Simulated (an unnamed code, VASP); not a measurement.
# Ca3TlN: VASP beside the unnamed code, part 2 of 2

One calculation is typed for both programs; each brings its own data sets. How far apart do they land? The cell is taken from a series of runs on this material, whose earlier steps may have relaxed, scaled, displaced or heated it; both programs get it as it stands.

VASP 6.6.1 and the unnamed code.

So far: The starting structure; VASP: relaxation of cell and atoms, PBEsol.

**3. The unnamed code: relaxation of cell and atoms, PBEsol**

Level of this step: the unnamed code beside VASP: Kohn-Sham DFT, plane waves, PBEsol (unnamed code).

The unnamed code runs on its PAW soft_1 files.

The same cell, functional, mesh and smearing now go to the unnamed code, which takes its cutoff from its data sets.

File input.yaml:

```yaml
crystal:
  lattice:
    - [4.8758159181, 0.0, 0.0]
    - [0.0, 4.8758159181, 0.0]
    - [0.0, 0.0, 4.8758159181]
  atoms:
    - { symbol: Ca, position: [0.5, 0.5, 0.0] }
    - { symbol: Ca, position: [0.5, 0.0, 0.5] }
    - { symbol: Ca, position: [0.0, 0.5, 0.5] }
    - { symbol: Tl, position: [0.0, 0.0, 0.0] }
    - { symbol: "N", position: [0.5, 0.5, 0.5] }
kpoints:
  mp_grid: { grid: [8, 8, 8] }
hamiltonian:
  xc: pbesol
  pseudopotentials: { kind: paw, paw: { folder: soft_1 }, xc_functional: pbe }
scf:
  occupations: { method: methfessel_paxton, width: 0.2 }
output:
  forces: true
  stress: true
  eigenvalues: true
relax:
  adjacent_minimum: "off"
  f_tol: 0.001
  max_steps: 60
  cell: { stress_tol: 0.01 }
```

The run is started by

```console
$ dft run input.yaml --threads 4 --pin off --max-ram 10240MiB --backend cpu --events-out ev --progress --plain --runs-dir out
```

Numbers of over 12 decimals in the logs are rounded to 6 here.

The log of the run:

```text
Engine: dft, aarch64-unknown-linux-gnu
Pseudopotentials: kind: paw
Pseudopotential: Ca, paw, valence charge 10, recommended cutoff 420 eV (normal), soft_1/Ca.paw
Pseudopotential: Tl, paw, valence charge 13, recommended cutoff 420 eV (normal), soft_1/Tl.paw
Pseudopotential: N, paw, valence charge 5, recommended cutoff 420 eV (normal), soft_1/N.paw
Functional definition: PBEsol
  exchange = pbesol_x
  correlation = pbesol_c
Crystal: 5 atoms, lattice volume = 115.916 Å³
Basis set: ecut = 420 eV, 2301 PW (Γ), exchange–correlation on 72×72×72 points (8 copies of the dense FFT grid, shifted against one another)
Bands: 29, of which v1, the nominal top of the filled ones, is band 24 counted from 1 (23 counted from 0)
Symmetry: 48 space group operations
Space group: Pm-3m (ITA 221), of the structure as read, at distance tolerance 4.9e-5 Å
k-points: 35 of 512
Non-local potential: Ca, projectors of the file, l = 0: 3, l = 1: 2, l = 2: 2
Non-local potential: Tl, projectors of the file, l = 0: 2, l = 1: 2, l = 2: 2, l = 3: 1
Non-local potential: N, projectors of the file, l = 0: 2, l = 1: 2, l = 2: 1
PAW form: soft (Blöchl's): semilocal exchange-correlation on the pseudo side does not see the compensation charge
PAW frozen core: Ca, regenerated for the run's functional, and the local potential with it (the file was generated under x = pbe(κ = 0.804, μ = 0.219515), c = pbe(β = 0.066725))
PAW frozen core: Tl, regenerated for the run's functional, and the local potential with it (the file was generated under x = pbe(κ = 0.804, μ = 0.219515), c = pbe(β = 0.066725))
PAW frozen core: N, regenerated for the run's functional, and the local potential with it (the file was generated under x = pbe(κ = 0.804, μ = 0.219515), c = pbe(β = 0.066725))
PAW one-centre angular grid: Ca, 110 points (default); XC on 64 Gauss nodes
PAW one-centre angular grid: Tl, 590 points (default); XC on 64 Gauss nodes
PAW one-centre angular grid: N, 110 points (default); XC on 64 Gauss nodes
Initial density: superposition of atomic densities (chi_scale 0.1, normalization cell, long waves kept (reshape's long-wave potential 0.00 eV rms))
Initial wavefunctions: pseudopotential atomic-orbital guess
Functional: x = pbesol(κ = 0.804, μ = 0.123457), c = pbesol(β = 0.046)
SCF iter   1: F=—  HF=-17061.763014 eV  |F-HF|=—  |Δ(HF+E_count)|=         —  Δρ=3.87e-2  dr2=2.57e0  ethr=3.10e-3  ⟨swp⟩=7.8  Hψ=4696  notcnv=0
preconditioner: auto → Kerker (q_TF=auto, 2.355 Å⁻¹)  [metal: Δε(μ)=0.023 eV  Ē_g=7.867 eV  σ=0.200 eV  W_gap=0.10  n_scr=26 (ndim 8)  ℏωp=16.9 eV  f_vac=0.000  D(μ)=4.13/eV (n_scr^D=26)]
SCF iter   2: F=—  HF=-17061.151655 eV  |F-HF|=—  |Δ(HF+E_count)|=   6.11e-1  S|Δr|=    0.00e0  Δρ=1.79e-2  dr2=8.78e-1  ethr=3.10e-3  ⟨swp⟩=2.4  Hψ=1870  notcnv=0  defer=1
SCF iter   3: F=—  HF=-17060.958146 eV  |F-HF|=—  |Δ(HF+E_count)|=   1.94e-1  S|Δr|=    0.00e0  Δρ=1.11e-2  dr2=1.79e-1  ethr=1.83e-3  ⟨swp⟩=2.3  Hψ=1417  notcnv=0  defer=1
SCF iter   4: F=—  HF=-17060.912039 eV  |F-HF|=—  |Δ(HF+E_count)|=   4.61e-2  S|Δr|=    0.00e0  Δρ=3.69e-3  dr2=4.97e-2  ethr=3.72e-4  ⟨swp⟩=2.1  Hψ=1803  notcnv=0
SCF iter   5: F=—  HF=-17060.899580 eV  |F-HF|=—  |Δ(HF+E_count)|=   1.25e-2  S|Δr|=    0.00e0  Δρ=1.41e-3  dr2=3.11e-3  ethr=1.04e-4  ⟨swp⟩=2.0  Hψ=1191  notcnv=0
SCF iter   6: F=—  HF=-17060.899446 eV  |F-HF|=—  |Δ(HF+E_count)|=   1.35e-4  S|Δr|=    0.00e0  Δρ=4.03e-4  dr2=4.23e-4  ethr=6.47e-6  ⟨swp⟩=2.0  Hψ=1611  notcnv=0  defer=1
SCF iter   7: F=—  HF=-17060.899390 eV  |F-HF|=—  |Δ(HF+E_count)|=   5.56e-5  S|Δr|=    0.00e0  Δρ=9.91e-5  dr2=1.26e-5  ethr=8.82e-7  ⟨swp⟩=2.0  Hψ=1223  notcnv=0  defer=1
SCF iter   8: F=—  HF=-17060.899500 eV  |F-HF|=—  |Δ(HF+E_count)|=   1.10e-4  S|Δr|=    0.00e0  Δρ=1.88e-5  dr2=4.60e-7  ethr=2.62e-8  ⟨swp⟩=2.0  Hψ=1431  notcnv=0  defer=1
SCF iter   9: F=-17060.899500 eV  HF=-17060.899500 eV  |F-HF|=5.50e-9  |Δ(HF+E_count)|=   1.22e-7  S|Δr|=    0.00e0  Δρ=4.30e-6  dr2=2.64e-8  ethr=2.08e-10  ⟨swp⟩=6.6  Hψ=4871  notcnv=0
SCF 1 converged in 9 iterations: F = -17060.899500 eV  dr2 = 2.64e-8
  greatest PAW one-centre occupation: 0.995 electrons in one spin orbital (limit 2), on the Ca atom at site 2 (counted from 0), in its partial waves of l = 0
relax step   1: F+E_penalty+E_count = -17060.89950008 eV  Δ(F+E_penalty+E_count) = +0.000e0 eV  max|allowed force component| = 2.030e-29 eV/Å  Δτ_max = 0.0000 Å  P = -0.026 GPa  Ω = 115.916 Å³  (9 SCF iters, dr2 threshold 1.00e-7 eV, accepted)
[...]
relax step   2: F+E_penalty+E_count = -17060.89952715 eV  Δ(F+E_penalty+E_count) = -2.707e-5 eV  max|allowed force component| = 1.069e-29 eV/Å  Δτ_max = 0.0000 Å  P = +0.009 GPa  Ω = 115.839 Å³  energy of the carried Pulay correction = +2.301e-5 eV  (6 SCF iters, dr2 threshold 1.71e-9 eV, accepted)
[...]
relax step   3: F+E_penalty+E_count = -17060.89951636 eV  Δ(F+E_penalty+E_count) = +1.079e-5 eV  max|allowed force component| = 1.491e-29 eV/Å  Δτ_max = 0.0000 Å  P = +0.009 GPa  Ω = 115.839 Å³  stress off target by 8.73e-3 GPa  SCF on the basis re-selected at this cell (its energy is not comparable with the rows above)  (6 SCF iters)
basis re-selected at this cell: Δ(F+E_penalty+E_count) = +1.079e-5 eV, ΔP = -0.000 GPa vs the last step (what re-selecting the basis moved, of the pressure what is left beyond the Pulay correction that the steps carried, after the strain that the cell walked since its last selection, with what the two solves' SCF thresholds leave and, on support functions, any second-order correction that the steps lacked; it is no m [...]
SCF converged after 6 iterations
Stability not checked: this state was not tested for a lower state beside it, because cold or Methfessel-Paxton smearing, or corrected tetrahedra, fill the levels in a way that the test cannot read (fill_not_monotonic; see scf.lower_state_search)
Free energy (F): -17060.899516 eV
Harris-Foulkes:  -17060.899516 eV  (|F-HF|=7.28e-12)
Internal energy: -17060.899684 eV  (E = F + TS)
E sigma→0 (E₀):  -17060.899558 eV
Entropy (-TS):   0.000168 eV (0.034 meV/atom)
Fermi energy:    8.491647 eV
--- Per-component energies (eV) ---
  E_band       = -377.807212
  E_kinetic    = 1158.296176
  E_local      = -3139.470667  (includes V_loc(G=0)·N_el)
  E_nonlocal   = 624.121219
  E_hartree    = 1065.343933
  E_xc         = -623.648143
  E_vxc        = -673.493220  (∫ρ·V_xc dr)
  E_paw        = -12692.028806  (= ΣΔE_a)
  E_vpaw       = -477.949345  (= ΣTr[D̂ρ^β])
  E_aug_tail   = 0.000755  (compensation charges beyond the density's cutoff)
  E_ewald      = -3453.936967
  E_core_change = 0.422815  (= ΣΔE_core)
  E_smearing   = 0.000168  (= −TS)
  E_closure    = 0.000000  (closes the sum)
  Σ components = -17060.899516   (vs F -17060.899516, Δ=0.00e0)
--- Forces (eV/Å), atoms counted from 1 ---
  atom   1  Ca    -0.00000000     0.00000000     0.00000000
  atom   2  Ca     0.00000000    -0.00000000    -0.00000000
  atom   3  Ca     0.00000000    -0.00000000     0.00000000
  atom   4  Tl    -0.00000000    -0.00000000    -0.00000000
  atom   5  N     -0.00000000     0.00000000    -0.00000000
  max |Σ_I F_I| component: 2.30e-30 eV/Å
--- Stress (GPa, compression-positive) ---
        0.008727      -0.000000      -0.000000
       -0.000000       0.008727      -0.000000
       -0.000000      -0.000000       0.008727
  P = ⅓ Tr σ = 0.0087 GPa (0.087 kbar)
--- Band table (eV; the first three rows and the last of 35) ---
  k-point 0: bands = [... 20 lower, 7.4335, 7.4335, 9.4062, 9.4062, 10.1575, 10.1575, 10.1575, 10.3163, ... 1 higher]
  k-point 1: bands = [... 20 lower, 7.4190, 7.4190, 8.7716, 9.5150, 9.6273, 9.6273, 10.2261, 10.3569, ... 1 higher]
  k-point 2: bands = [... 20 lower, 7.3855, 7.3855, 7.7258, 9.1661, 9.1661, 9.8204, 10.4666, 10.5888, ... 1 higher]
  k-point 34: bands = [... 20 lower, 5.8454, 5.8454, 7.8937, 7.8937, 7.8937, 10.9874, 10.9874, 10.9874, ... 1 higher]
--- Relaxed structure (2 steps of the walk, 2 accepted, 1 SCFs on fresh bases) ---
  F+E_penalty+E_count = -17060.89951636 eV   max|allowed force component| = 1.491e-29 eV/Å   (the final SCF, on the basis selected at the relaxed cell)
  cell:  # Å, volume = 115.8389 Å³
    - [4.874740, 0, 0]
    - [0, 4.874740, 0.0]
    - [0, 0.0, 4.874740]
  atoms:
    - { symbol: Ca, position: [0.5, 0.5, 0] }
    - { symbol: Ca, position: [0.5, 0, 0.5] }
    - { symbol: Ca, position: [0, 0.5, 0.5] }
    - { symbol: Tl, position: [0, 0, 0] }
    - { symbol: N, position: [0.5, 0.5, 0.5] }
```

It took 6.5 s on 4 threads of Arm Neoverse V1, shared host; peak memory 0.47 GiB.

In the SCF lines HF is the Harris–Foulkes energy and dr2 the Hartree energy of the density residual, in eV; the loop may stop once dr2 is under the threshold and the program's other checks hold. Hψ counts applications of the Hamiltonian.

**4. Comparison**

Known differences besides the potentials themselves: the cutoff is 420 eV in the unnamed code and 600 eV in VASP; the unnamed code makes its cores anew for this functional, VASP keeps those of its PBE data sets; the unnamed code adds a Pulay correction to the stress that steers its cell, VASP none. Total energies have different zeros and are not compared.

The two programs side by side:

| quantity | unnamed code | VASP | difference |
| --- | --- | --- | --- |
| volume (Å³) | 115.84 | 116.30 | -0.40 % |
| edge a after relaxation, in the typed setting (Å) | 4.875 | 4.881 | -0.13 % |

**5. Outcome**

```yaml
difference_in_volume_relaxation_of_cell_and_atoms_pbesol: -0.40 %
```

**Reading.** The difference in volume is -0.40 % (relaxation of cell and atoms, PBEsol), within the 1.2 % picked in this series as the mark of a large difference, as far as the stopping tolerances let one tell. 1 further pair of this series is not shown here. Such differences can come from data sets, numerical settings and the points named under the comparisons, not from the functional's error against experiment.

[Lines on the potential files, build, host, timing and source positions are cut from VASP's logs without a mark.]

[Logs are printed without paths, hosts, clocks, repeated set-up lines and the standing remarks that a program may print on its own settings, such as how far it seeks lower states.]

[Hosts, paths, dates, database ids (printed as entryN), source tags and the programs' standing remarks are cut or masked in the printed files.]

[VASP runs that did not converge can be left out without a line of their own.]
